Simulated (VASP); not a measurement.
# MnRu (P-6m2) in VASP: further runs

Runs on MnRu. Level: PBEsol. Tasks: single point.

All numbers are computed with VASP 6.6.1; they aren't measurements. Logs are shortened: lines on timing, memory, paths and dates and some standing lists are left out, and cuts for length are marked.

**1. The cell of the first run**

Symmetry: P-6m2, No. 187, hexagonal system. Conventional cell: a = 2.625 Å, b = 2.625 Å, c = 4.066 Å, α = 90.00°, β = 90.00°, γ = 120.00°. Mn (site symmetry -6m2) has 6 Ru at 2.54 Å and 6 Mn at 2.63 Å within 3.3 Å. Ru (site symmetry -6m2) has 6 Mn at 2.54 Å and 6 Ru at 2.63 Å within 3.3 Å.

**2. Single point, PBEsol, collinear spin, ferromagnetic start**

Contents of INCAR:

```
SYSTEM = MnRu
PREC = Accurate ; ENCUT = 520
EDIFF = 1E-6 ; ISMEAR = -1
SIGMA = 0.05 ; LREAL = .FALSE.
LASPH = .TRUE. ; NELM = 150
ALGO = Normal ; ISIF = 2
LWAVE = .FALSE. ; LCHARG = .TRUE.
ISPIN = 2 ; MAGMOM = 0.6 0.6
LORBIT = 11 ; NUPDOWN = 1.2
LMAXMIX = 4 ; GGA = PS
LELF = .TRUE. ; LVHAR = .TRUE.
NBANDS = 24
```

Contents of KPOINTS:

```
Automatic mesh
0
G
  13 13 7
  0 0 0
```

Contents of POSCAR:

```
MnRu
1.0
    2.6252191426      0.0000000000      0.0000000000
   -1.3126095713      2.2735064680      0.0000000000
    0.0000000000      0.0000000000      4.0655071500
Mn Ru
1 1
Direct
    0.6666666667      0.3333333333      0.5000000000
    0.3333333333      0.6666666667      0.0000000000
```

Potentials or basis: VASP PAW PBE potentials, release 64 (Mn_pv, Ru_pv).

Command:

```console
cat potpaw_PBE.64/Mn_pv/POTCAR potpaw_PBE.64/Ru_pv/POTCAR > POTCAR
mpirun -np 1 vasp_std > vasp.out
```

OUTCAR:

```text
SYSTEM = MnRu
   PREC = Accurate
   ENCUT = 520
   EDIFF = 1E-6
   ISMEAR = -1
   LREAL = .FALSE.
   LASPH = .TRUE.
   NELM = 150
   ISIF = 2
   ISPIN = 2
   LORBIT = 11
   NUPDOWN = 1.2
   GGA = PS

 ion  position               nearest neighbor table
   1  0.667  0.333  0.500-   2 2.54   2 2.54   2 2.54   2 2.54   2 2.54   2 2.54
   2  0.333  0.667  0.000-   1 2.54   1 2.54   1 2.54   1 2.54   1 2.54   1 2.54

  LATTYP: Found a hexagonal cell.
 ALAT       =     2.6252191426
 C/A-ratio  =     1.5486353440

  Lattice vectors:

 A1 = (   2.6252191426,   0.0000000000,   0.0000000000)
 A2 = (  -1.3126095713,   2.2735064680,   0.0000000000)
 A3 = (   0.0000000000,   0.0000000000,   4.0655071500)

Analysis of symmetry for initial positions (statically):
=====================================================================
 Subroutine PRICEL returns:
 Original cell was already a primitive cell.

 Routine SETGRP: Setting up the symmetry group for a
 hexagonal supercell.

 Subroutine GETGRP returns: Found 12 space group operations
 (whereof 12 operations were pure point group operations)
 out of a pool of 24 trial point group operations.

The static configuration has the point symmetry D_3h.

Analysis of symmetry for dynamics (positions and initial velocities):
=====================================================================
 Subroutine PRICEL returns:
 Original cell was already a primitive cell.

 Routine SETGRP: Setting up the symmetry group for a
 hexagonal supercell.

 Subroutine GETGRP returns: Found 12 space group operations
 (whereof 12 operations were pure point group operations)
 out of a pool of 24 trial point group operations.

The dynamic configuration has the point symmetry D_3h.

Analysis of structural, dynamic, and magnetic symmetry:
=====================================================================
 Subroutine PRICEL returns:
 Original cell was already a primitive cell.

 Routine SETGRP: Setting up the symmetry group for a
 hexagonal supercell.

 Subroutine GETGRP returns: Found 12 space group operations
 (whereof 12 operations were pure point group operations)
 out of a pool of 24 trial point group operations.

The overall configuration has the point symmetry D_3h.

 Subroutine INISYM returns: Found 12 space group operations
 (whereof 12 operations are pure point group operations),
 and found     1 'primitive' translations

----------------------------------------------------------------------------------------

                                     Primitive cell

  volume of cell :      24.2648

  direct lattice vectors                    reciprocal lattice vectors
     2.625219143  0.000000000  0.000000000     0.380920581  0.219924600  0.000000000
    -1.312609571  2.273506468  0.000000000     0.000000000  0.439849199  0.000000000
     0.000000000  0.000000000  4.065507150     0.000000000  0.000000000  0.245971773

  length of vectors
     2.625219143  2.625219143  4.065507150     0.439849199  0.439849199  0.245971773

  position of ions in fractional coordinates (direct lattice)
     0.666666667  0.333333333  0.500000000
     0.333333333  0.666666667  0.000000000

  ion indices of the primitive-cell ions
   primitive index   ion index
                 1           1
                 2           2

----------------------------------------------------------------------------------------

 KPOINTS: Automatic mesh

Automatic generation of k-mesh.
 Grid dimensions read from file:
 generate k-points for:   13   13    7

 Generating k-lattice:

  Cartesian coordinates                     Fractional coordinates (reciprocal lattice)
     0.029301583  0.016917277  0.000000000     0.076923077  0.000000000  0.000000000
     0.000000000  0.033834554  0.000000000     0.000000000  0.076923077  0.000000000
     0.000000000  0.000000000  0.035138825     0.000000000  0.000000000  0.142857143

  Length of vectors
     0.033834554  0.033834554  0.035138825

  Shift w.r.t. Gamma in fractional coordinates (k-lattice)
     0.000000000  0.000000000  0.000000000

 Subroutine IBZKPT returns following result:
 ===========================================

 Found     84 irreducible k-points:

 Following reciprocal coordinates:
            Coordinates               Weight
  0.000000  0.000000  0.000000      1.000000
  0.076923  0.000000  0.000000      6.000000
  0.153846 -0.000000  0.000000      6.000000
  0.230769 -0.000000  0.000000      6.000000
  0.307692 -0.000000  0.000000      6.000000
  0.384615 -0.000000  0.000000      6.000000
[... 16 lines left out ...]
  0.076923  0.000000  0.142857     12.000000
  0.153846 -0.000000  0.142857     12.000000
 [... further k-points ...]
   k-points           NKPTS =     84   k-points in BZ     NKDIM =     84   number of bands    NBANDS=     24
   number of dos      NEDOS =    301   number of ions     NIONS =      2
   total plane-waves  NPLWV =  12000
   dimension x,y,z NGX =    20 NGY =   20 NGZ =   30
   dimension x,y,z NGXF=    40 NGYF=   40 NGZF=   60
   ions per type =               1   1
   NGX,Y,Z   is equivalent  to a cutoff of  12.67, 12.67, 12.27 a.u.
   NGXF,Y,Z  is equivalent  to a cutoff of  25.33, 25.33, 24.54 a.u.
 SYSTEM =  MnRu
   PREC   = accura    normal or accurate (medium, high low for compatibility)
   ISTART =      0    job   : 0-new  1-cont  2-samecut
   ICHARG =      2    charge: 1-file 2-atom 10-const
   ISPIN  =      2    spin polarized calculation?
   LNONCOLLINEAR =      F non collinear calculations
   LSORBIT =      F    spin-orbit coupling
   LASPH  =      T    aspherical Exc in radial PAW
   ENCUT  =  520.0 eV  38.22 Ry    6.18 a.u.   4.88  4.88  7.56*2*pi/ulx,y,z
   NELM   =    150;   NELMIN=  2; NELMDL= -5     # of ELM steps
   EDIFF  = 0.1E-05   stopping-criterion for ELM
   LREAL  =      F    real-space projection
   EDIFFG = 0.1E-04   stopping-criterion for IOM
   NSW    =      0    number of steps for IOM
   IBRION =     -1    ionic relax: 0-MD 1-quasi-New 2-CG
   NFREE  =      0    steps in history (QN), initial steepest desc. (CG)
   ISIF   =      2    stress and relaxation
   ISYM   =      2    0-nonsym 1-usesym 2-fastsym
   POTIM  = 0.5000    time-step for ionic-motion
   TEBEG  =    0.0;   TEEND  =   0.0 temperature during run
   PSTRESS=    0.0 pullay stress
   NELECT =      27.0000    total number of electrons
   NUPDOWN=       1.2000    fix difference up-down
   EMIN   =  10.00;   EMAX   =-10.00  energy-range for DOS
   EFERMI =   0.00;   METHOD = LEGACY
   ISMEAR =    -1;   SIGMA  =   0.05  broadening in eV -4-tet -1-fermi 0-gaus
   EFERMI_NEDOS =   21; number of points for ismear=-14 and -15
   IALGO  =     38    algorithm
   IMIX   =      4    mixing-type and parameters
     AMIX     =   0.40;   BMIX     =  1.00
     AMIX_MAG =   1.60;   BMIX_MAG =  1.00
  volume/ion in A,a.u.               =      12.13        81.87
  Fermi-wavevector in a.u.,A,eV,Ry     =   1.696435  3.205798 39.156100  2.877892
  Thomas-Fermi vector in A             =   2.777298
   LORBIT       =     11    0 simple, 1 ext, 2 COOP (PROOUT), +10 PAW based schemes
   GGA     = PS    functional components
   LHFCALC =     F    Hartree Fock is set to
   AEXX    =    0.0000 exact exchange contribution
   IVDW    =     0    specifies the selected vdW correction
   LEPSILON=     F    determine dielectric tensor
   LRPA    =     F    only Hartree local field effects (RPA)
 spin polarized calculation
  energy-cutoff  :      520.00
  volume of cell :       24.26
 maximum number of plane-waves:       679
 NGX is ok and might be reduce to    20
   NGX =  9   NGY =  9   NGZ = 15

 number of electron      27.0000017 magnetization       1.2000001

 Free energy of the ion-electron system (eV)
  ---------------------------------------------------
  ext. energy  EPLUGINS =         0.00000000
  ---------------------------------------------------
  free energy    TOTEN  =       -19.70651536 eV

  energy without entropy =      -19.68279677  energy(sigma->0) =      -19.69465607

 E-fermi :  11.5191     XC(G=0): -14.2324

 val. band max:       11.9211574625   @ k =   0.2308   0.0769   0.2857
 cond. band min:      11.5241322063   @ k =   0.3077   0.0769   0.4286
 fundamental gap:     -0.3970252562
 Fermi energy:        11.9435042811

 spin component 1

 k-point     1 :       0.0000    0.0000    0.0000
  band No.  band energies     occupation
      1     -36.7903      1.00000
      2     -36.4710      1.00000
      3     -36.4710      1.00000
      4     -31.0963      1.00000
      5     -30.6843      1.00000
      6     -30.6843      1.00000
[... 16 lines left out ...]
     23      33.1333      0.00000
     24      34.8805      0.00000
[... 598 lines left out ...]
      2     -36.5431      1.00000
      3     -36.4881      1.00000
      4     -31.0829      1.00000
      5     -30.9073      1.00000
      6     -30.7358      1.00000
[... 16 lines left out ...]
     23      31.6470      0.00000
     24      31.6621      0.00000

 [... further k-points ...]

 spin component 2

 k-point     1 :       0.0000    0.0000    0.0000
  band No.  band energies     occupation
      1     -35.6138      1.00000
      2     -35.2622      1.00000
      3     -35.2622      1.00000
      4     -31.1242      1.00000
      5     -30.6642      1.00000
      6     -30.6642      1.00000
[... 16 lines left out ...]
     23      33.2989      0.00000
     24      35.1787      0.00000
[... 598 lines left out ...]
      2     -35.3376      1.00000
      3     -35.2801      1.00000
      4     -31.1156      1.00000
      5     -30.8866      1.00000
      6     -30.7156      1.00000
[... 16 lines left out ...]
     23      31.8353      0.00000
     24      31.9644      0.00000

 [... further k-points ...]

------------------------ aborting loop because EDIFF is reached ----------------------------------------

  FORCE on cell =-STRESS in cart. coord.  units (eV):
  Direction    XX          YY          ZZ          XY          YZ          ZX
  --------------------------------------------------------------------------------------
  -------------------------------------------------------------------------------------
  Total       -0.1601031     -0.1601031      0.3352989      0.0000000      0.0000000     -0.0000000
  in kB      -10.5714329    -10.5714329     22.1394195      0.0000000      0.0000000     -0.0000000
  external PRESSURE =       0.3321846 kB  Pullay stress =       0.0000000 kB

 VOLUME and BASIS-vectors are now :
 -----------------------------------------------------------------------------
  energy-cutoff  :      520.00
  volume of cell :       24.26
      direct lattice vectors                 reciprocal lattice vectors
     2.625219143  0.000000000  0.000000000     0.380920581  0.219924600  0.000000000
    -1.312609571  2.273506468  0.000000000     0.000000000  0.439849199  0.000000000
     0.000000000  0.000000000  4.065507150     0.000000000  0.000000000  0.245971773

 POSITION                                       TOTAL-FORCE (eV/Angst)
 -----------------------------------------------------------------------------------
      1.31261      0.75784      2.03275         0.000000      0.000000      0.000000
     -0.00000      1.51567      0.00000        -0.000000      0.000000      0.000000
 -----------------------------------------------------------------------------------
    total drift:                               -0.000001      0.000000      0.000000

  FREE ENERGIE OF THE ION-ELECTRON SYSTEM (eV)
  ---------------------------------------------------
  free  energy   TOTEN  =       -19.7065153646 eV

  energy  without entropy=      -19.6827967732  energy(sigma->0) =      -19.69465607

 total charge

# of ion       s       p       d       tot
------------------------------------------
    1        0.394   6.366   5.122  11.882
    2        0.442   6.348   6.024  12.814
--------------------------------------------------
tot          0.837  12.714  11.146  24.696

 magnetization (x)

# of ion       s       p       d       tot
------------------------------------------
    1        0.002   0.023   1.120   1.146
    2       -0.005   0.010  -0.009  -0.005
--------------------------------------------------
tot         -0.002   0.033   1.111   1.141
```

It took 2.7 min on 1 thread of Intel Xeon 8259CL, shared host; peak memory 0.17 GiB.

What came out:

| Property | Result |
| --- | --- |
| Free energy | -19.7065 eV |
| Pressure | 0.0 GPa |
| Net moment | 1.20 μB per cell |
| Site moments | Mn +1.15; Ru -0.01 μB |
| Valence electrons inside the program's atomic spheres | Mn 11.88; Ru 12.81 |

Caveat: the PAW data sets were made with another functional, which shifts forces and pressure a little; the total moment is fixed, so each spin has its own Fermi level and the state may be an excited one.

**3. Single point, PBEsol, collinear spin, ferromagnetic start**

Contents of INCAR:

```
PREC = Accurate
ENCUT = 520
EDIFF = 1E-6
ISMEAR = -1
SIGMA = 0.05
LREAL = F
LASPH = T
NELM = 150
ALGO = Normal
ISIF = 2
LWAVE = F
LCHARG = T
ISPIN = 2
MAGMOM = 0.6 0.6
LORBIT = 11
NUPDOWN = 1.2
LMAXMIX = 4
GGA = PS
LELF = T
LVHAR = T
NBANDS = 24
```

Contents of KPOINTS:

```
Automatic mesh
0
Gamma
  13 13 7
```

POSCAR is that of step 2.

Potentials or basis: VASP PAW PBE potentials, release 64 (Mn_pv, Ru_pv).

Command:

```console
cat potpaw_PBE.64/Mn_pv/POTCAR potpaw_PBE.64/Ru_pv/POTCAR > POTCAR
mpirun -np 1 vasp_std > vasp.out
```

Run time: 3 min. Hardware: 1 thread of Intel Xeon 8259CL, shared host; peak memory 0.17 GiB.

It converged, with:

| Property | Result |
| --- | --- |
| Free energy | -19.7065 eV |
| Pressure | 0.0 GPa |
| Net moment | 1.20 μB per cell |
| Site moments | Mn +1.15; Ru -0.01 μB |
| Valence electrons inside the program's atomic spheres | Mn 11.88; Ru 12.81 |

Stress tensor (GPa, compression positive):
```
-1.06  0.00  0.00
 0.00 -1.06  0.00
 0.00  0.00  2.21
```

Caveat: the PAW data sets were made with another functional, which shifts forces and pressure a little; the total moment is fixed, so each spin has its own Fermi level and the state may be an excited one.
